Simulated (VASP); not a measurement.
# Ca3GeSb (Pm-3m) in VASP: further runs

The runs below take Ca3GeSb through relaxation of cell and atoms, single point, with PBEsol.

Everything below comes from runs of VASP 6.6.1. Logs are shortened: lines on timing, memory, paths and dates and some standing lists are left out, and cuts for length are marked.

**1. The cell of the first run**

The structure is cubic, space group Pm-3m (No. 221). Conventional cell: a = 5.720 Å, b = 5.720 Å, c = 5.720 Å, α = 90.00°, β = 90.00°, γ = 90.00°. Within 3.8 Å of Ca (site symmetry 4/mmm) lie 2 Sb at 2.86 Å. Ge (site symmetry m-3m) has 12 Ca at 4.04 Å and 8 Sb at 4.95 Å within 5.3 Å. Sb (site symmetry m-3m) has 6 Ca at 2.86 Å within 3.8 Å.

**2. Relaxation of cell and atoms, PBEsol**

INCAR

```
SYSTEM = Ca3GeSb
PREC = Accurate
ENCUT = 600
EDIFF = 1E-6
ISMEAR = 0
SIGMA = 0.1
LREAL = .FALSE.
LASPH = .TRUE.
NELM = 60
ALGO = Fast
ISIF = 3
LWAVE = .FALSE.
LCHARG = .FALSE.
GGA = PS
IBRION = 2
NSW = 80
EDIFFG = -0.01
```

KPOINTS

```
regular mesh
0
G
  6 6 6
  0 0 0
```

POSCAR

```
Ca3GeSb
1.0
    5.7199315766      0.0000000000      0.0000000000
    0.0000000000      5.7199315766      0.0000000000
    0.0000000000      0.0000000000      5.7199315766
Ca Ge Sb
3 1 1
Direct
    0.0000000000      0.5000000000      0.5000000000
    0.5000000000      0.0000000000      0.5000000000
    0.5000000000      0.5000000000      0.0000000000
    0.0000000000      0.0000000000      0.0000000000
    0.5000000000      0.5000000000      0.5000000000
```

Potentials or basis: VASP PAW PBE potentials, release 64 (Ca_sv, Ge_d, Sb).

Started as:

```bash
$ cat potpaw_PBE.64/Ca_sv/POTCAR potpaw_PBE.64/Ge_d/POTCAR potpaw_PBE.64/Sb/POTCAR > POTCAR
$ mpirun -np 1 vasp_std > vasp.out
```

OUTCAR:

```text
SYSTEM = Ca3GeSb
   PREC = Accurate
   ENCUT = 600
   EDIFF = 1E-6
   ISMEAR = 0
   LREAL = .FALSE.
   LASPH = .TRUE.
   NELM = 60
   ISIF = 3
   GGA = PS
   IBRION = 2
   NSW = 80
   EDIFFG = -0.01

 ion  position               nearest neighbor table
   1  0.000  0.500  0.500-   5 2.86   5 2.86
   2  0.500  0.000  0.500-   5 2.86   5 2.86
   3  0.500  0.500  0.000-   5 2.86   5 2.86
   4  0.000  0.000  0.000-
   5  0.500  0.500  0.500-   1 2.86   2 2.86   3 2.86   3 2.86   2 2.86   1 2.86

  LATTYP: Found a simple cubic cell.
 ALAT       =     5.7199315766

  Lattice vectors:

 A1 = (   5.7199315766,   0.0000000000,   0.0000000000)
 A2 = (   0.0000000000,   5.7199315766,   0.0000000000)
 A3 = (   0.0000000000,   0.0000000000,   5.7199315766)

Analysis of symmetry for initial positions (statically):
=====================================================================
 Subroutine PRICEL returns:
 Original cell was already a primitive cell.

 Routine SETGRP: Setting up the symmetry group for a
 simple cubic supercell.

 Subroutine GETGRP returns: Found 48 space group operations
 (whereof 48 operations were pure point group operations)
 out of a pool of 48 trial point group operations.

The static configuration has the point symmetry O_h .

Analysis of symmetry for dynamics (positions and initial velocities):
=====================================================================
 Subroutine PRICEL returns:
 Original cell was already a primitive cell.

 Routine SETGRP: Setting up the symmetry group for a
 simple cubic supercell.

 Subroutine GETGRP returns: Found 48 space group operations
 (whereof 48 operations were pure point group operations)
 out of a pool of 48 trial point group operations.

The dynamic configuration has the point symmetry O_h .

 Subroutine INISYM returns: Found 48 space group operations
 (whereof 48 operations are pure point group operations),
 and found     1 'primitive' translations

----------------------------------------------------------------------------------------

                                     Primitive cell

  volume of cell :     187.1425

  direct lattice vectors                    reciprocal lattice vectors
     5.719931577  0.000000000  0.000000000     0.174827266  0.000000000  0.000000000
     0.000000000  5.719931577  0.000000000     0.000000000  0.174827266  0.000000000
     0.000000000  0.000000000  5.719931577     0.000000000  0.000000000  0.174827266

  length of vectors
     5.719931577  5.719931577  5.719931577     0.174827266  0.174827266  0.174827266

  position of ions in fractional coordinates (direct lattice)
     0.000000000  0.500000000  0.500000000
     0.500000000  0.000000000  0.500000000
     0.500000000  0.500000000  0.000000000
     0.000000000  0.000000000  0.000000000
     0.500000000  0.500000000  0.500000000

  ion indices of the primitive-cell ions
   primitive index   ion index
                 1           1
                 2           2
                 3           3
                 4           4
                 5           5

----------------------------------------------------------------------------------------

 KPOINTS: regular mesh

Automatic generation of k-mesh.
 Grid dimensions read from file:
 generate k-points for:    6    6    6

 Generating k-lattice:

  Cartesian coordinates                     Fractional coordinates (reciprocal lattice)
     0.029137878  0.000000000  0.000000000     0.166666667  0.000000000  0.000000000
     0.000000000  0.029137878  0.000000000     0.000000000  0.166666667  0.000000000
     0.000000000  0.000000000  0.029137878     0.000000000  0.000000000  0.166666667

  Length of vectors
     0.029137878  0.029137878  0.029137878

  Shift w.r.t. Gamma in fractional coordinates (k-lattice)
     0.000000000  0.000000000  0.000000000

 Subroutine IBZKPT returns following result:
 ===========================================

 Found     20 irreducible k-points:

 Following reciprocal coordinates:
            Coordinates               Weight
  0.000000  0.000000  0.000000      1.000000
  0.166667  0.000000  0.000000      6.000000
  0.333333  0.000000  0.000000      6.000000
  0.500000  0.000000  0.000000      3.000000
  0.166667  0.166667  0.000000     12.000000
  0.333333  0.166667  0.000000     24.000000
[... 12 lines left out ...]
  0.500000  0.500000  0.333333      6.000000
  0.500000  0.500000  0.500000      1.000000
   k-points           NKPTS =     20   k-points in BZ     NKDIM =     20   number of bands    NBANDS=     29
   number of dos      NEDOS =    301   number of ions     NIONS =      5
   total plane-waves  NPLWV = 110592
   dimension x,y,z NGX =    48 NGY =   48 NGZ =   48
   dimension x,y,z NGXF=    96 NGYF=   96 NGZF=   96
   ions per type =               3   1   1
   NGX,Y,Z   is equivalent  to a cutoff of  13.95, 13.95, 13.95 a.u.
   NGXF,Y,Z  is equivalent  to a cutoff of  27.90, 27.90, 27.90 a.u.
 SYSTEM =  Ca3GeSb
   PREC   = accura    normal or accurate (medium, high low for compatibility)
   ISTART =      0    job   : 0-new  1-cont  2-samecut
   ICHARG =      2    charge: 1-file 2-atom 10-const
   ISPIN  =      1    spin polarized calculation?
   LNONCOLLINEAR =      F non collinear calculations
   LSORBIT =      F    spin-orbit coupling
   LASPH  =      T    aspherical Exc in radial PAW
   ENCUT  =  600.0 eV  44.10 Ry    6.64 a.u.  11.42 11.42 11.42*2*pi/ulx,y,z
   NELM   =     60;   NELMIN=  2; NELMDL= -5     # of ELM steps
   EDIFF  = 0.1E-05   stopping-criterion for ELM
   LREAL  =      F    real-space projection
   EDIFFG = -.1E-01   stopping-criterion for IOM
   NSW    =     80    number of steps for IOM
   IBRION =      2    ionic relax: 0-MD 1-quasi-New 2-CG
   NFREE  =      1    steps in history (QN), initial steepest desc. (CG)
   ISIF   =      3    stress and relaxation
   ISYM   =      2    0-nonsym 1-usesym 2-fastsym
   POTIM  = 0.5000    time-step for ionic-motion
   TEBEG  =    0.0;   TEEND  =   0.0 temperature during run
   PSTRESS=    0.0 pullay stress
   NELECT =      49.0000    total number of electrons
   NUPDOWN=      -1.0000    fix difference up-down
   EMIN   =  10.00;   EMAX   =-10.00  energy-range for DOS
   EFERMI =   0.00;   METHOD = LEGACY
   ISMEAR =     0;   SIGMA  =   0.10  broadening in eV -4-tet -1-fermi 0-gaus
   EFERMI_NEDOS =   21; number of points for ismear=-14 and -15
   IALGO  =     68    algorithm
   IMIX   =      4    mixing-type and parameters
     AMIX     =   0.40;   BMIX     =  1.00
     AMIX_MAG =   1.60;   BMIX_MAG =  1.00
  volume/ion in A,a.u.               =      37.43       252.58
  Fermi-wavevector in a.u.,A,eV,Ry     =   1.047328  1.979163 14.924174  1.096896
  Thomas-Fermi vector in A             =   2.182203
   LORBIT       =      0    0 simple, 1 ext, 2 COOP (PROOUT), +10 PAW based schemes
   GGA     = PS    functional components
   LHFCALC =     F    Hartree Fock is set to
   AEXX    =    0.0000 exact exchange contribution
   IVDW    =     0    specifies the selected vdW correction
   LEPSILON=     F    determine dielectric tensor
   LRPA    =     F    only Hartree local field effects (RPA)
 conjugate gradient relaxation of ions
 non-spin polarized calculation
 RMM-DIIS sequential band-by-band and
 Gauss-broadening in eV      SIGMA  =   0.10
  energy-cutoff  :      600.00
  volume of cell :      187.14
 maximum number of plane-waves:      6302
 NGX is ok and might be reduce to    48
   NGX = 23   NGY = 23   NGZ = 23

--------------------------------------- Ionic step        1  -------------------------------------------

 number of electron      48.9999982 magnetization

 Free energy of the ion-electron system (eV)
  ---------------------------------------------------
  ext. energy  EPLUGINS =         0.00000000
  ---------------------------------------------------
  free energy    TOTEN  =       -16.89082763 eV

  energy without entropy =      -16.85700953  energy(sigma->0) =      -16.87391858

------------------------ aborting loop because EDIFF is reached ----------------------------------------

  FORCE on cell =-STRESS in cart. coord.  units (eV):
  Direction    XX          YY          ZZ          XY          YZ          ZX
  --------------------------------------------------------------------------------------
  -------------------------------------------------------------------------------------
  Total        0.2218716      0.2218716      0.2218716      0.0000000     -0.0000000      0.0000000
  in kB        1.8995022      1.8995022      1.8995022      0.0000000     -0.0000000      0.0000000
  external PRESSURE =       1.8995022 kB  Pullay stress =       0.0000000 kB

 VOLUME and BASIS-vectors are now :
 -----------------------------------------------------------------------------
  energy-cutoff  :      600.00
  volume of cell :      187.14
      direct lattice vectors                 reciprocal lattice vectors
     5.719931577  0.000000000  0.000000000     0.174827266  0.000000000  0.000000000
     0.000000000  5.719931577  0.000000000     0.000000000  0.174827266  0.000000000
     0.000000000  0.000000000  5.719931577     0.000000000  0.000000000  0.174827266

 POSITION                                       TOTAL-FORCE (eV/Angst)
 -----------------------------------------------------------------------------------
      0.00000      2.85997      2.85997         0.000000      0.000000      0.000000
      2.85997      0.00000      2.85997         0.000000      0.000000      0.000000
      2.85997      2.85997      0.00000         0.000000      0.000000      0.000000
      0.00000      0.00000      0.00000         0.000000      0.000000      0.000000
      2.85997      2.85997      2.85997         0.000000      0.000000      0.000000
 -----------------------------------------------------------------------------------
    total drift:                                0.000000      0.000000     -0.000000

  FREE ENERGIE OF THE ION-ELECTRON SYSTEM (eV)
  ---------------------------------------------------
  free  energy   TOTEN  =       -16.8908276264 eV

  energy  without entropy=      -16.8570095328  energy(sigma->0) =      -16.87391858

--------------------------------------- Ionic step        2  -------------------------------------------

 number of electron      48.9999987 magnetization

 Free energy of the ion-electron system (eV)
  ---------------------------------------------------
  ext. energy  EPLUGINS =         0.00000000
  ---------------------------------------------------
  free energy    TOTEN  =       -16.89162991 eV

  energy without entropy =      -16.85779871  energy(sigma->0) =      -16.87471431

 E-fermi :   2.2127     XC(G=0):  -8.1196

 val. band max:        2.1616355702   @ k =   0.5000   0.1667   0.0000
 cond. band min:       2.2323978415   @ k =   0.3333   0.3333   0.0000
 fundamental gap:      0.0707622713
 Fermi energy:         2.2127415876

 k-point     1 :       0.0000    0.0000    0.0000
  band No.  band energies     occupation
      1     -39.1181      2.00000
      2     -39.1074      2.00000
      3     -39.1074      2.00000
      4     -21.6076      2.00000
      5     -21.6076      2.00000
      6     -21.6076      2.00000
[... 21 lines left out ...]
     28       3.1059      0.00000
     29       3.3107      0.00000

 k-point     2 :       0.1667    0.0000    0.0000
  band No.  band energies     occupation
      1     -39.1175      2.00000
      2     -39.1080      2.00000
      3     -39.1073      2.00000
      4     -21.6076      2.00000
      5     -21.6076      2.00000
      6     -21.6076      2.00000
[... 568 lines left out ...]
 k-point    20 :       0.5000    0.5000    0.5000
  band No.  band energies     occupation
      1     -39.1112      2.00000
      2     -39.1112      2.00000
      3     -39.1112      2.00000
      4     -21.6076      2.00000
      5     -21.6076      2.00000
      6     -21.6076      2.00000
[... 21 lines left out ...]
     28       4.7466      0.00000
     29      17.4181      0.00000

------------------------ aborting loop because EDIFF is reached ----------------------------------------

  FORCE on cell =-STRESS in cart. coord.  units (eV):
  Direction    XX          YY          ZZ          XY          YZ          ZX
  --------------------------------------------------------------------------------------
  -------------------------------------------------------------------------------------
  Total        0.0164849      0.0164849      0.0164849     -0.0000000     -0.0000000      0.0000000
  in kB        0.1402290      0.1402290      0.1402290     -0.0000000     -0.0000000      0.0000000
  external PRESSURE =       0.1402290 kB  Pullay stress =       0.0000000 kB

 VOLUME and BASIS-vectors are now :
 -----------------------------------------------------------------------------
  energy-cutoff  :      600.00
  volume of cell :      188.35
      direct lattice vectors                 reciprocal lattice vectors
     5.732176434 -0.000000000  0.000000000     0.174453807 -0.000000000  0.000000000
     0.000000000  5.732176434  0.000000000     0.000000000  0.174453807  0.000000000
    -0.000000000 -0.000000000  5.732176434    -0.000000000 -0.000000000  0.174453807

 POSITION                                       TOTAL-FORCE (eV/Angst)
 -----------------------------------------------------------------------------------
     -0.00000      2.86609      2.86609        -0.000000     -0.000000      0.000000
      2.86609     -0.00000      2.86609        -0.000000     -0.000000      0.000000
      2.86609      2.86609      0.00000         0.000000      0.000000      0.000000
      0.00000      0.00000      0.00000         0.000000      0.000000      0.000000
      2.86609      2.86609      2.86609         0.000000      0.000000      0.000000
 -----------------------------------------------------------------------------------
    total drift:                                0.000000      0.000000     -0.000000

  FREE ENERGIE OF THE ION-ELECTRON SYSTEM (eV)
  ---------------------------------------------------
  free  energy   TOTEN  =       -16.8916299141 eV

  energy  without entropy=      -16.8577987133  energy(sigma->0) =      -16.87471431

 reached required accuracy - stopping structural energy minimisation
```

It took 21 min on 1 thread of Intel Xeon 8259CL, shared host; peak memory 0.44 GiB.

What came out:

* Free energy: -16.8916 eV
* Relaxed volume: 37.67 Å³/atom
* Relaxed cell: a = 5.732 Å, b = 5.732 Å, c = 5.732 Å, α = 90.00°, β = 90.00°, γ = 90.00°
* Space group after relaxing (to 0.1 Å): Pm-3m (No. 221)
* Energy gained by relaxing: 0.2 meV/atom
* Ionic steps: 2
* Pressure after relaxing: 0.0 GPa
* Band gap on the k mesh: zero (an odd number of electrons rules out a gap without spin polarisation)

Step by step:
| step | energy change (eV) | largest force (eV/Å) | pressure (GPa) | volume (Å³) |
| --- | --- | --- | --- | --- |
| 1 | 0.0000 | 0.0000 | 0.19 | 187.14 |
| 2 | -0.0008 | 0.0000 | 0.01 | 188.35 |

Final structure:
```xyz
5
Lattice="5.7322 0.0000 0.0000 0.0000 5.7322 0.0000 0.0000 0.0000 5.7322" Properties=species:S:1:pos:R:3 pbc="T T T"
Ca    0.0000    2.8661    2.8661
Ca    2.8661    0.0000    2.8661
Ca    2.8661    2.8661    0.0000
Ge    0.0000    0.0000    0.0000
Sb    2.8661    2.8661    2.8661
```

Caveat: the PAW data sets were made with another functional, which shifts forces and pressure a little; spin-orbit coupling is left out, which moves the levels of the heavy elements. Zero-point motion and thermal expansion aren't in these numbers.

**3. Single point, PBEsol**

INCAR

```
SYSTEM = Ca3GeSb
  PREC = Accurate
  ENCUT = 520
  EDIFF = 1E-6
  ISMEAR = 0
  SIGMA = 0.1
  LREAL = .False.
  LASPH = .True.
  NELM = 80
  ALGO = Fast
  ISIF = 2
  LWAVE = .False.
  LCHARG = .True.
  GGA = PS
  LELF = .True.
  LVHAR = .True.
  NBANDS = 32
```

KPOINTS

```
Automatic mesh
0
Gamma
  6 6 6
  0 0 0
```

POSCAR is that of step 2.

Potentials or basis: VASP PAW PBE potentials, release 64 (Ca_sv, Ge_d, Sb).

Started as:

```bash
$ cat potpaw_PBE.64/Ca_sv/POTCAR potpaw_PBE.64/Ge_d/POTCAR potpaw_PBE.64/Sb/POTCAR > POTCAR
$ mpirun -np 1 vasp_std > vasp.out
```

Wall time 7.1 min (1 thread of Oxide Virtual Turin-like, shared host); peak memory 0.37 GiB.

Results (log left out):

```
Free energy            : -16.8898 eV
Pressure               : 0.2 GPa
Band gap on the k mesh : zero (an odd number of electrons rules out a gap without spin polarisation)
```

Levels at points of the mesh, in eV from the Fermi level:
| k point | band 23 | band 24 | band 25 | band 26 | band 27 | band 28 |
| --- | --- | --- | --- | --- | --- | --- |
| (0.00, 0.00, 0.00) | 0.26 | 0.81 | 0.81 | 0.81 | 0.87 | 0.87 |
| (0.50, 0.00, 0.00) | -1.35 | -0.08 | -0.08 | 1.32 | 1.49 | 1.68 |
| (0.50, 0.50, 0.00) | -0.41 | -0.41 | 0.06 | 1.63 | 1.66 | 1.66 |
| (0.50, 0.50, 0.50) | -0.74 | -0.74 | -0.74 | 2.02 | 2.02 | 2.02 |

Caveat: the PAW data sets were made with another functional, which shifts forces and pressure a little; spin-orbit coupling is left out, which moves the levels of the heavy elements.

The gap in the log of VASP goes by the Fermi energy; the results here count the filled bands.